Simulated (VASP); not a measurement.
# Zr2AlC (P6_3/mmc) in VASP: further runs, part 2 of 2

VASP 6.6.1. Earlier steps stand in the parts before.

### 3 Relaxation of cell and atoms, PBEsol+D3(BJ)

This run uses another cell than the first one, of 17.39 Å³/atom, 1.054 times its volume.

INCAR reads:

```
PREC = Accurate
ENCUT = 600
EDIFF = 1E-6
ISMEAR = -1
SIGMA = 0.1
LREAL = False
LASPH = True
NELM = 100
ALGO = Normal
ISIF = 3
LWAVE = False
LCHARG = False
GGA = PS
IVDW = 12
IBRION = 2
NSW = 80
EDIFFG = -0.005
```

KPOINTS reads:

```
regular mesh
0
Gamma
  9 9 2
```

POSCAR reads:

```
Zr2AlC
1.0
    3.3194040000      0.0000000000      0.0000000000
   -1.6597020000      2.8746880000      0.0000000000
    0.0000000000      0.0000000000     14.5819580000
Zr Al C
4 2 2
Direct
    0.3333333333      0.6666666667      0.0867560000
    0.6666666667      0.3333333333      0.5867560000
    0.6666666667      0.3333333333      0.9132440000
    0.3333333333      0.6666666667      0.4132440000
    0.3333333333      0.6666666667      0.7500000000
    0.6666666667      0.3333333333      0.2500000000
    0.0000000000      0.0000000000      0.0000000000
    0.0000000000      0.0000000000      0.5000000000
```

Potentials or basis: VASP PAW PBE potentials, release 64 (Zr_sv, Al, C).

Run with:

```sh
$ cat potpaw_PBE.64/Zr_sv/POTCAR potpaw_PBE.64/Al/POTCAR potpaw_PBE.64/C/POTCAR > POTCAR
$ mpirun -np 1 vasp_std > vasp.out
```

OUTCAR:

```text
PREC = Accurate
   ENCUT = 600
   EDIFF = 1E-6
   ISMEAR = -1
   LREAL = False
   LASPH = True
   NELM = 100
   ISIF = 3
   GGA = PS
   IVDW = 12
   IBRION = 2
   NSW = 80
   EDIFFG = -0.005
 IVDW          = 12

 ion  position               nearest neighbor table
   1  0.333  0.667  0.087-   7 2.30   7 2.30   7 2.30   6 3.06   6 3.06   6 3.06   3 3.17   3 3.17
                             3 3.17
   2  0.667  0.333  0.587-   8 2.30   8 2.30   8 2.30   5 3.06   5 3.06   5 3.06   4 3.17   4 3.17
                             4 3.17
   3  0.667  0.333  0.913-   7 2.30   7 2.30   7 2.30   5 3.06   5 3.06   5 3.06   1 3.17   1 3.17
                             1 3.17
   4  0.333  0.667  0.413-   8 2.30   8 2.30   8 2.30   6 3.06   6 3.06   6 3.06   2 3.17   2 3.17
                             2 3.17
   5  0.333  0.667  0.750-   2 3.06   3 3.06   2 3.06   3 3.06   2 3.06   3 3.06
   6  0.667  0.333  0.250-   1 3.06   4 3.06   1 3.06   4 3.06   1 3.06   4 3.06
   7  0.000  0.000  0.000-   1 2.30   3 2.30   3 2.30   1 2.30   3 2.30   1 2.30
   8  0.000  0.000  0.500-   4 2.30   2 2.30   4 2.30   2 2.30   2 2.30   4 2.30

  LATTYP: Found a hexagonal cell.
 ALAT       =     3.3194040000
 C/A-ratio  =     4.3929446370

  Lattice vectors:

 A1 = (   3.3194040000,   0.0000000000,   0.0000000000)
 A2 = (  -1.6597020000,   2.8746880000,   0.0000000000)
 A3 = (   0.0000000000,   0.0000000000,  14.5819580000)

Analysis of symmetry for initial positions (statically):
=====================================================================
 Subroutine PRICEL returns:
[... 166 lines left out ...]
   LRPA    =     F    only Hartree local field effects (RPA)
 conjugate gradient relaxation of ions
 non-spin polarized calculation
  energy-cutoff  :      600.00
  volume of cell :      139.14
 maximum number of plane-waves:      4702
 NGX is ok and might be reduce to    28
   NGX = 13   NGY = 13   NGZ = 59

--------------------------------------- Ionic step        1  -------------------------------------------

 number of electron      62.0000000 magnetization

 Free energy of the ion-electron system (eV)
  ---------------------------------------------------
  ext. energy  EPLUGINS =         0.00000000
  ---------------------------------------------------
  free energy    TOTEN  =       -69.45891181 eV

  energy without entropy =      -69.35453843  energy(sigma->0) =      -69.40672512

------------------------ aborting loop because EDIFF is reached ----------------------------------------

 Edisp (eV)   -3.15122

 E8    (eV) :    -2.2201
[... 313 lines left out ...]
--------------------------------------- Ionic step        8  -------------------------------------------

 number of electron      61.9999999 magnetization

 Free energy of the ion-electron system (eV)
  ---------------------------------------------------
  ext. energy  EPLUGINS =         0.00000000
  ---------------------------------------------------
  free energy    TOTEN  =       -69.44472698 eV

  energy without entropy =      -69.33726287  energy(sigma->0) =      -69.39099493

 E-fermi :   8.4195     XC(G=0): -11.3055

 val. band max:        8.3857452689   @ k =   0.3333   0.3333   0.0000
 cond. band min:       8.4290133771   @ k =   0.1111   0.1111   0.5000
 fundamental gap:      0.0432681082
 Fermi energy:         8.4194959013

 k-point     1 :       0.0000    0.0000    0.0000
  band No.  band energies     occupation
      1     -39.5802      2.00000
      2     -39.5800      2.00000
      3     -39.4782      2.00000
      4     -39.4780      2.00000
      5     -18.1605      2.00000
      6     -18.1515      2.00000
[... 988 lines left out ...]
  FREE ENERGIE OF THE ION-ELECTRON SYSTEM (eV)
  ---------------------------------------------------
  free  energy   TOTEN  =       -72.7654871272 eV

  energy  without entropy=      -72.6580230146  energy(sigma->0) =      -72.71175507

 reached required accuracy - stopping structural energy minimisation
```

OSZICAR:

```text
N       E                     dE             d eps       ncg     rms          rms(c)
DAV:   1     0.612763273115E+03    0.61276E+03   -0.34282E+04  1776   0.181E+03
[... 73 lines left out ...]
   7 F= -.72765431E+02 E0= -.72711819E+02  d E =-.418990E-03
       N       E                     dE             d eps       ncg     rms          rms(c)
DAV:   1    -0.694449682615E+02    0.46467E-03   -0.26415E-02  1832   0.109E+00    0.848E-02
DAV:   2    -0.694447622618E+02    0.20600E-03   -0.10174E-03  2074   0.196E-01    0.414E-02
DAV:   3    -0.694447292184E+02    0.33043E-04   -0.16820E-04  2261   0.692E-02    0.183E-02
DAV:   4    -0.694447265682E+02    0.26501E-05   -0.28862E-05  2006   0.217E-02    0.107E-02
DAV:   5    -0.694447269816E+02   -0.41333E-06   -0.76359E-06  1791   0.153E-02
   8 F= -.72765487E+02 E0= -.72711755E+02  d E =-.474673E-03
```

Wall time 11 min (1 thread of Intel Xeon Platinum 8488C (Sapphire Rapids), shared host); peak memory 0.39 GiB.

Results:

| Property | Result |
| --- | --- |
| Free energy | -72.7655 eV |
| Relaxed volume | 16.52 Å³/atom |
| Relaxed cell | a = 3.259 Å, b = 3.259 Å, c = 14.371 Å, α = 90.00°, β = 90.00°, γ = 120.00° |
| Space group after relaxing (to 0.05 Å) | P6_3/mmc (No. 194) |
| Energy gained by relaxing | 19.4 meV/atom |
| Ionic steps | 8 |
| Pressure after relaxing | 0.0 GPa |
| Band gap on the k mesh | none (metal or under the smearing width) |
| Dispersion energy per atom | -0.415 eV |

The path:
```
step  energy change (eV)  largest force (eV/Å)  pressure (GPa)  volume (Å³)
   1              0.0000                0.2628           -7.08       139.14
   2              0.2010                1.3045           12.79       124.24
   3             -0.1454                0.2858           -0.28       133.05
   4             -0.1454                0.2978           -0.13       132.93
   5             -0.1549                0.0306           -0.01       132.28
   6             -0.1549                0.0264           -0.02       132.27
   7             -0.1553                0.0093            0.00       132.21
   8             -0.1554                0.0003            0.01       132.18
```

Final structure:
```yaml
crystal:
  lattice:
    - [3.25902, 0.00000, 0.00000]
    - [-1.62951, 2.82239, 0.00000]
    - [0.00000, 0.00000, 14.37054]
  atoms:
    - { symbol: Zr, position: [0.33333, 0.66667, 0.08745] }
    - { symbol: Zr, position: [0.66667, 0.33333, 0.58745] }
    - { symbol: Zr, position: [0.66667, 0.33333, 0.91255] }
    - { symbol: Zr, position: [0.33333, 0.66667, 0.41255] }
    - { symbol: Al, position: [0.33333, 0.66667, 0.75000] }
    - { symbol: Al, position: [0.66667, 0.33333, 0.25000] }
    - { symbol: C, position: [0.00000, 0.00000, 0.00000] }
    - { symbol: C, position: [0.00000, 0.00000, 0.50000] }
```

Caveat: the PAW data sets were made with another functional, which shifts forces and pressure a little; pairwise dispersion overbinds metals, which lowers pressure and volume.

### 4 Single point, LDA

This run uses another cell than the first one, of 16.67 Å³/atom, 1.010 times its volume.

INCAR reads:

```
SYSTEM = Zr2AlC
  ALGO = Normal
  EDIFF = 1E-7
  ENCUT = 520
  GGA = CA
  ISIF = 2
  ISMEAR = -1
  LASPH = .True.
  LCHARG = .False.
  LREAL = .False.
  LWAVE = .False.
  NBANDS = 41
  NELM = 100
  PREC = Accurate
  SIGMA = 0.1
```

KPOINTS reads:

```
k-points
0
Gamma
  9 9 2
  0 0 0
```

POSCAR reads:

```
Zr2AlC
1.0
    3.2691978204      0.0000000000      0.0000000000
   -1.6345989102      2.8312083625      0.0000000000
    0.0000000000      0.0000000000     14.4125745235
Zr Al C
4 2 2
Direct
    0.3333333333      0.6666666667      0.0866106443
    0.6666666667      0.3333333333      0.5866106443
    0.6666666667      0.3333333333      0.9133893557
    0.3333333333      0.6666666667      0.4133893557
    0.3333333333      0.6666666667      0.7500000000
    0.6666666667      0.3333333333      0.2500000000
    0.0000000000      0.0000000000      0.0000000000
    0.0000000000      0.0000000000      0.5000000000
```

Potentials or basis: VASP PAW LDA potentials, release 64 (Zr_sv, Al, C).

Run with:

```sh
$ cat potpaw_LDA.64/Zr_sv/POTCAR potpaw_LDA.64/Al/POTCAR potpaw_LDA.64/C/POTCAR > POTCAR
$ mpirun -np 1 vasp_std > vasp.out
```

Run time: 1.8 min. Hardware: 1 thread of Intel Xeon Platinum 8488C (Sapphire Rapids), shared host; peak memory 0.25 GiB.

It converged, with:

- Free energy: -71.4852 eV
- Pressure: 0.3 GPa
- Largest force: 0.039 eV/Å
- Band gap on the k mesh: none (metal or under the smearing width)

Forces on the atoms (eV/Å):
```
Zr   0.000  0.000  0.039
Zr   0.000  0.000  0.039
Zr   0.000  0.000 -0.039
Zr   0.000  0.000 -0.039
Al   0.000  0.000  0.000
Al   0.000  0.000  0.000
C    0.000  0.000  0.000
C    0.000  0.000  0.000
```

Levels at points of the mesh, in eV from the Fermi level:
| k point | band 28 | band 29 | band 30 | band 31 | band 32 | band 33 | band 34 | band 35 | band 36 | band 37 |
| --- | --- | --- | --- | --- | --- | --- | --- | --- | --- | --- |
| (0.00, 0.00, 0.00) | -0.92 | 0.33 | 0.90 | 1.25 | 1.25 | 1.29 | 1.29 | 2.69 | 2.69 | 2.85 |
| (0.00, 0.00, 0.50) | -1.36 | 0.67 | 0.67 | 1.27 | 1.27 | 1.27 | 1.27 | 2.77 | 2.77 | 2.77 |

### 5 Relaxation of cell and atoms, LDA

This run uses another cell than the first one, of 17.39 Å³/atom, 1.054 times its volume.

INCAR reads:

```
SYSTEM = Zr2AlC
ALGO = Normal
EDIFF = 1E-6
EDIFFG = -0.005
ENCUT = 600
IBRION = 2
ISIF = 3
ISMEAR = -1
LASPH = .True.
LCHARG = .False.
LREAL = .False.
LWAVE = .False.
NELM = 100
NSW = 80
PREC = Accurate
SIGMA = 0.1
```

KPOINTS is that of step 4.

POSCAR reads:

```
Zr2AlC
1.0
    3.3194040000      0.0000000000      0.0000000000
   -1.6597020000      2.8746880000      0.0000000000
    0.0000000000      0.0000000000     14.5819580000
Zr Al C
4 2 2
Direct
    0.3333333333      0.6666666667      0.0867560000
    0.6666666667      0.3333333333      0.5867560000
    0.6666666667      0.3333333333      0.9132440000
    0.3333333333      0.6666666667      0.4132440000
    0.3333333333      0.6666666667      0.7500000000
    0.6666666667      0.3333333333      0.2500000000
    0.0000000000      0.0000000000      0.0000000000
    0.0000000000      0.0000000000      0.5000000000
```

Potentials or basis: VASP PAW LDA potentials, release 64 (Zr_sv, Al, C).

Run with:

```sh
$ cat potpaw_LDA.64/Zr_sv/POTCAR potpaw_LDA.64/Al/POTCAR potpaw_LDA.64/C/POTCAR > POTCAR
$ mpirun -np 1 vasp_std > vasp.out
```

OUTCAR:

```text
SYSTEM = Zr2AlC
   EDIFF = 1E-6
   EDIFFG = -0.005
   ENCUT = 600
   IBRION = 2
   ISIF = 3
   ISMEAR = -1
   LASPH = .True.
   LREAL = .False.
   NELM = 100
   NSW = 80
   PREC = Accurate

 ion  position               nearest neighbor table
   1  0.333  0.667  0.087-   7 2.30   7 2.30   7 2.30   6 3.06   6 3.06   6 3.06   3 3.17   3 3.17
                             3 3.17
   2  0.667  0.333  0.587-   8 2.30   8 2.30   8 2.30   5 3.06   5 3.06   5 3.06   4 3.17   4 3.17
                             4 3.17
   3  0.667  0.333  0.913-   7 2.30   7 2.30   7 2.30   5 3.06   5 3.06   5 3.06   1 3.17   1 3.17
                             1 3.17
   4  0.333  0.667  0.413-   8 2.30   8 2.30   8 2.30   6 3.06   6 3.06   6 3.06   2 3.17   2 3.17
                             2 3.17
   5  0.333  0.667  0.750-   2 3.06   3 3.06   2 3.06   3 3.06   2 3.06   3 3.06
   6  0.667  0.333  0.250-   1 3.06   4 3.06   1 3.06   4 3.06   1 3.06   4 3.06
   7  0.000  0.000  0.000-   1 2.30   3 2.30   3 2.30   1 2.30   3 2.30   1 2.30
   8  0.000  0.000  0.500-   4 2.30   2 2.30   4 2.30   2 2.30   2 2.30   4 2.30

[... 326 lines left out ...]

 number of electron      61.9999999 magnetization

------------------------ aborting loop because EDIFF is reached ----------------------------------------
[... 79 lines left out ...]
--------------------------------------- Ionic step       12  -------------------------------------------

 number of electron      61.9999999 magnetization

 Free energy of the ion-electron system (eV)
  ---------------------------------------------------
  ext. energy  EPLUGINS =         0.00000000
  ---------------------------------------------------
  free energy    TOTEN  =       -71.49079992 eV

  energy without entropy =      -71.38540548  energy(sigma->0) =      -71.43810270

 E-fermi :   8.2351     XC(G=0): -11.3353

 val. band max:        8.2290740055   @ k =   0.1111   0.1111   0.5000
 cond. band min:       8.2855410720   @ k =   0.2222   0.1111   0.0000
 fundamental gap:      0.0564670664
 Fermi energy:         8.2351015542

 k-point     1 :       0.0000    0.0000    0.0000
  band No.  band energies     occupation
      1     -39.6336      2.00000
      2     -39.6334      2.00000
      3     -39.5280      2.00000
      4     -39.5278      2.00000
      5     -18.3275      2.00000
      6     -18.3194      2.00000
[... 984 lines left out ...]
  FREE ENERGIE OF THE ION-ELECTRON SYSTEM (eV)
  ---------------------------------------------------
  free  energy   TOTEN  =       -71.4907999209 eV

  energy  without entropy=      -71.3854054785  energy(sigma->0) =      -71.43810270

 reached required accuracy - stopping structural energy minimisation
```

OSZICAR:

```text
N       E                     dE             d eps       ncg     rms          rms(c)
DAV:   1     0.611232896116E+03    0.61123E+03   -0.34253E+04  1776   0.181E+03
DAV:   2    -0.202594979321E+02   -0.63149E+03   -0.61674E+03  2056   0.469E+02
DAV:   3    -0.772311487184E+02   -0.56972E+02   -0.55691E+02  2784   0.114E+02
[... 90 lines left out ...]
DAV:   2    -0.714908183144E+02    0.10752E-03   -0.47618E-04  2061   0.141E-01    0.378E-02
DAV:   3    -0.714907968684E+02    0.21446E-04   -0.90672E-05  2334   0.569E-02    0.174E-02
DAV:   4    -0.714907983929E+02   -0.15245E-05   -0.13948E-05  2042   0.125E-02    0.769E-03
DAV:   5    -0.714907995893E+02   -0.11964E-05   -0.49268E-06  1787   0.997E-03    0.499E-03
DAV:   6    -0.714907999209E+02   -0.33158E-06   -0.69751E-07   960   0.440E-03
  12 F= -.71490800E+02 E0= -.71438103E+02  d E =-.399365E-05
```

CONTCAR:

```text
Zr2AlC
   1.00000000000000
     3.2711872735437177   -0.0000000000000000    0.0000000000000000
    -1.6355936367718589    2.8329310982326392   -0.0000000000000000
     0.0000000000000000    0.0000000000000000   14.4162488309928083
  Zr              Al              C
     4     2     2
Direct
     0.3333333332999970    0.6666666667000030    0.0866882996735418
     0.6666666667000030    0.3333333332999970    0.5866882996735419
     0.6666666667000030    0.3333333332999970    0.9133117003264581
     0.3333333332999970    0.6666666667000030    0.4133117003264581
     0.3333333332999970    0.6666666667000030    0.7500000000000000
     0.6666666667000030    0.3333333332999970    0.2500000000000000
     0.0000000000000000    0.0000000000000000    0.0000000000000000
     0.0000000000000000    0.0000000000000000    0.5000000000000000

  0.00000000E+00  0.00000000E+00  0.00000000E+00
  0.00000000E+00  0.00000000E+00  0.00000000E+00
  0.00000000E+00  0.00000000E+00  0.00000000E+00
  0.00000000E+00  0.00000000E+00  0.00000000E+00
  0.00000000E+00  0.00000000E+00  0.00000000E+00
  0.00000000E+00  0.00000000E+00  0.00000000E+00
  0.00000000E+00  0.00000000E+00  0.00000000E+00
  0.00000000E+00  0.00000000E+00  0.00000000E+00
```

It took 11 min on 1 thread of Intel Xeon Platinum 8488C (Sapphire Rapids), shared host; peak memory 0.32 GiB.

Results:

```yaml
Free_energy: -71.4908 eV
Relaxed_volume: 16.70 Å³/atom
Relaxed_cell: a = 3.271 Å, b = 3.271 Å, c = 14.416 Å, α = 90.00°, β = 90.00°, γ = 120.00°
Space_group_after_relaxing_to_0.05_Å: P6_3/mmc (No. 194)
Energy_gained_by_relaxing: 13.7 meV/atom
Ionic_steps: 12
Pressure_after_relaxing: 0.0 GPa
Band_gap_on_the_k_mesh: none (metal or under the smearing width)
```

The path:
```csv
step,energy change (eV),largest force (eV/Å),pressure (GPa),volume (Å³)
1,0.0000,0.4024,-6.04,139.14
2,0.1710,1.1290,11.12,126.34
3,-0.1068,0.1200,-0.23,134.07
4,-0.1069,0.1314,-0.11,133.96
5,-0.1094,0.0110,-0.01,133.62
6,-0.1094,0.0119,0.00,133.62
7,-0.1094,0.0136,0.00,133.63
8,-0.1094,0.0049,-0.03,133.63
9,-0.1094,0.0004,-0.04,133.63
10,-0.1094,0.0010,-0.05,133.63
11,-0.1094,0.0042,0.06,133.53
12,-0.1094,0.0001,-0.01,133.60
```

Final structure:
```cif
data_structure
_symmetry_space_group_name_H-M 'P 1'
_symmetry_Int_Tables_number 1
_cell_length_a 3.2712
_cell_length_b 3.2712
_cell_length_c 14.4162
_cell_angle_alpha 90.000
_cell_angle_beta 90.000
_cell_angle_gamma 120.000
_cell_volume 133.60
loop_
_atom_site_label
_atom_site_type_symbol
_atom_site_fract_x
_atom_site_fract_y
_atom_site_fract_z
_atom_site_occupancy
Zr1 Zr 0.33333 0.66667 0.08669 1
Zr2 Zr 0.66667 0.33333 0.58669 1
Zr3 Zr 0.66667 0.33333 0.91331 1
Zr4 Zr 0.33333 0.66667 0.41331 1
Al1 Al 0.33333 0.66667 0.75000 1
Al2 Al 0.66667 0.33333 0.25000 1
C1 C 0.00000 0.00000 0.00000 1
C2 C 0.00000 0.00000 0.50000 1
```

Levels at points of the mesh, in eV from the Fermi level:
```
           k point  band 29  band 30  band 31  band 32  band 33  band 34  band 35  band 36
(0.00, 0.00, 0.00)     0.32     0.90     1.25     1.25     1.29     1.29     2.68     2.68
(0.00, 0.00, 0.50)     0.66     0.66     1.27     1.27     1.27     1.27     2.76     2.76
```

### 6 The runs side by side

| task | level | potentials or basis | cell | cutoff (eV) | gap on the mesh (eV) | pressure (GPa) | relaxed volume (Å³/atom) | largest force (eV/Å) |
| --- | --- | --- | --- | --- | --- | --- | --- | --- |
| single point | PBEsol+D3(BJ) | VASP PAW PBE potentials, release 64 (Zr_sv, Al, C) | P6_3/mmc, 16.51 Å³/atom | 520 | none | 0.2 | - | 0.02 |
| relaxation of cell and atoms | PBEsol+D3(BJ) | VASP PAW PBE potentials, release 64 (Zr_sv, Al, C) | relaxed | 600 | none | 0.0 | 16.52 | - |
| single point | LDA | VASP PAW LDA potentials, release 64 (Zr_sv, Al, C) | P6_3/mmc, 16.67 Å³/atom | 520 | none | 0.3 | - | 0.04 |
| relaxation of cell and atoms | LDA | VASP PAW LDA potentials, release 64 (Zr_sv, Al, C) | relaxed | 600 | none | 0.0 | 16.70 | - |

Alike in all rows: no spin polarisation; k mesh 9 × 9 × 2; smearing fermi-dirac 0.1 eV.

Caveats: the PAW data sets were made with another functional, which shifts forces and pressure a little (some runs); pairwise dispersion overbinds metals, which lowers pressure and volume (some runs).

Total energies depend on the potentials used, so only differences within one code and one set of settings carry meaning.
